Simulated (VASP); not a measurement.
AlW2C, 8 atoms in the cell. The typed cell holds 8 atoms: a = 3.007 Å, b = 3.007 Å, c = 13.736 Å, α = 90.00°, β = 90.00°, γ = 120.00°. The cell comes from a database or a generator and needn't be the stable form of this composition. The cell isn't the ideal one: atoms moved at random, drawn with an rms of 0.05 Å.

- Program: VASP 6.6.1
- Task: single point
- Functional: PBE
- Potentials or basis: VASP PAW PBE potentials, release 64 (W_sv, Al, C)
- Cutoff: 520 eV
- k mesh: 10 × 10 × 2
- Occupations: fermi-dirac, width 0.05 eV
- Spin: no spin polarisation
- Further INCAR settings: ALGO = Normal; EDIFF = 1e-07; NBANDS = 45

Potentials or basis: VASP PAW PBE potentials, release 64 (W_sv, Al, C).

Run with:

```bash
$ cat potpaw_PBE.64/W_sv/POTCAR potpaw_PBE.64/Al/POTCAR potpaw_PBE.64/C/POTCAR > POTCAR
$ mpirun -np 1 vasp_std > vasp.out
```

Hardware: 1 thread of Intel(R) Xeon(R) Platinum 8375C CPU @ 2.90GHz (Ice Lake), on a shared host.

**Question.** Estimate the wall time of this run.

**Answer.** Wall time 9.3 min on 1 thread of Intel(R) Xeon(R) Platinum 8375C CPU @ 2.90GHz (Ice Lake) (shared host), peak memory 0.52 GiB. Counts: scf iterations 18, k points 104.
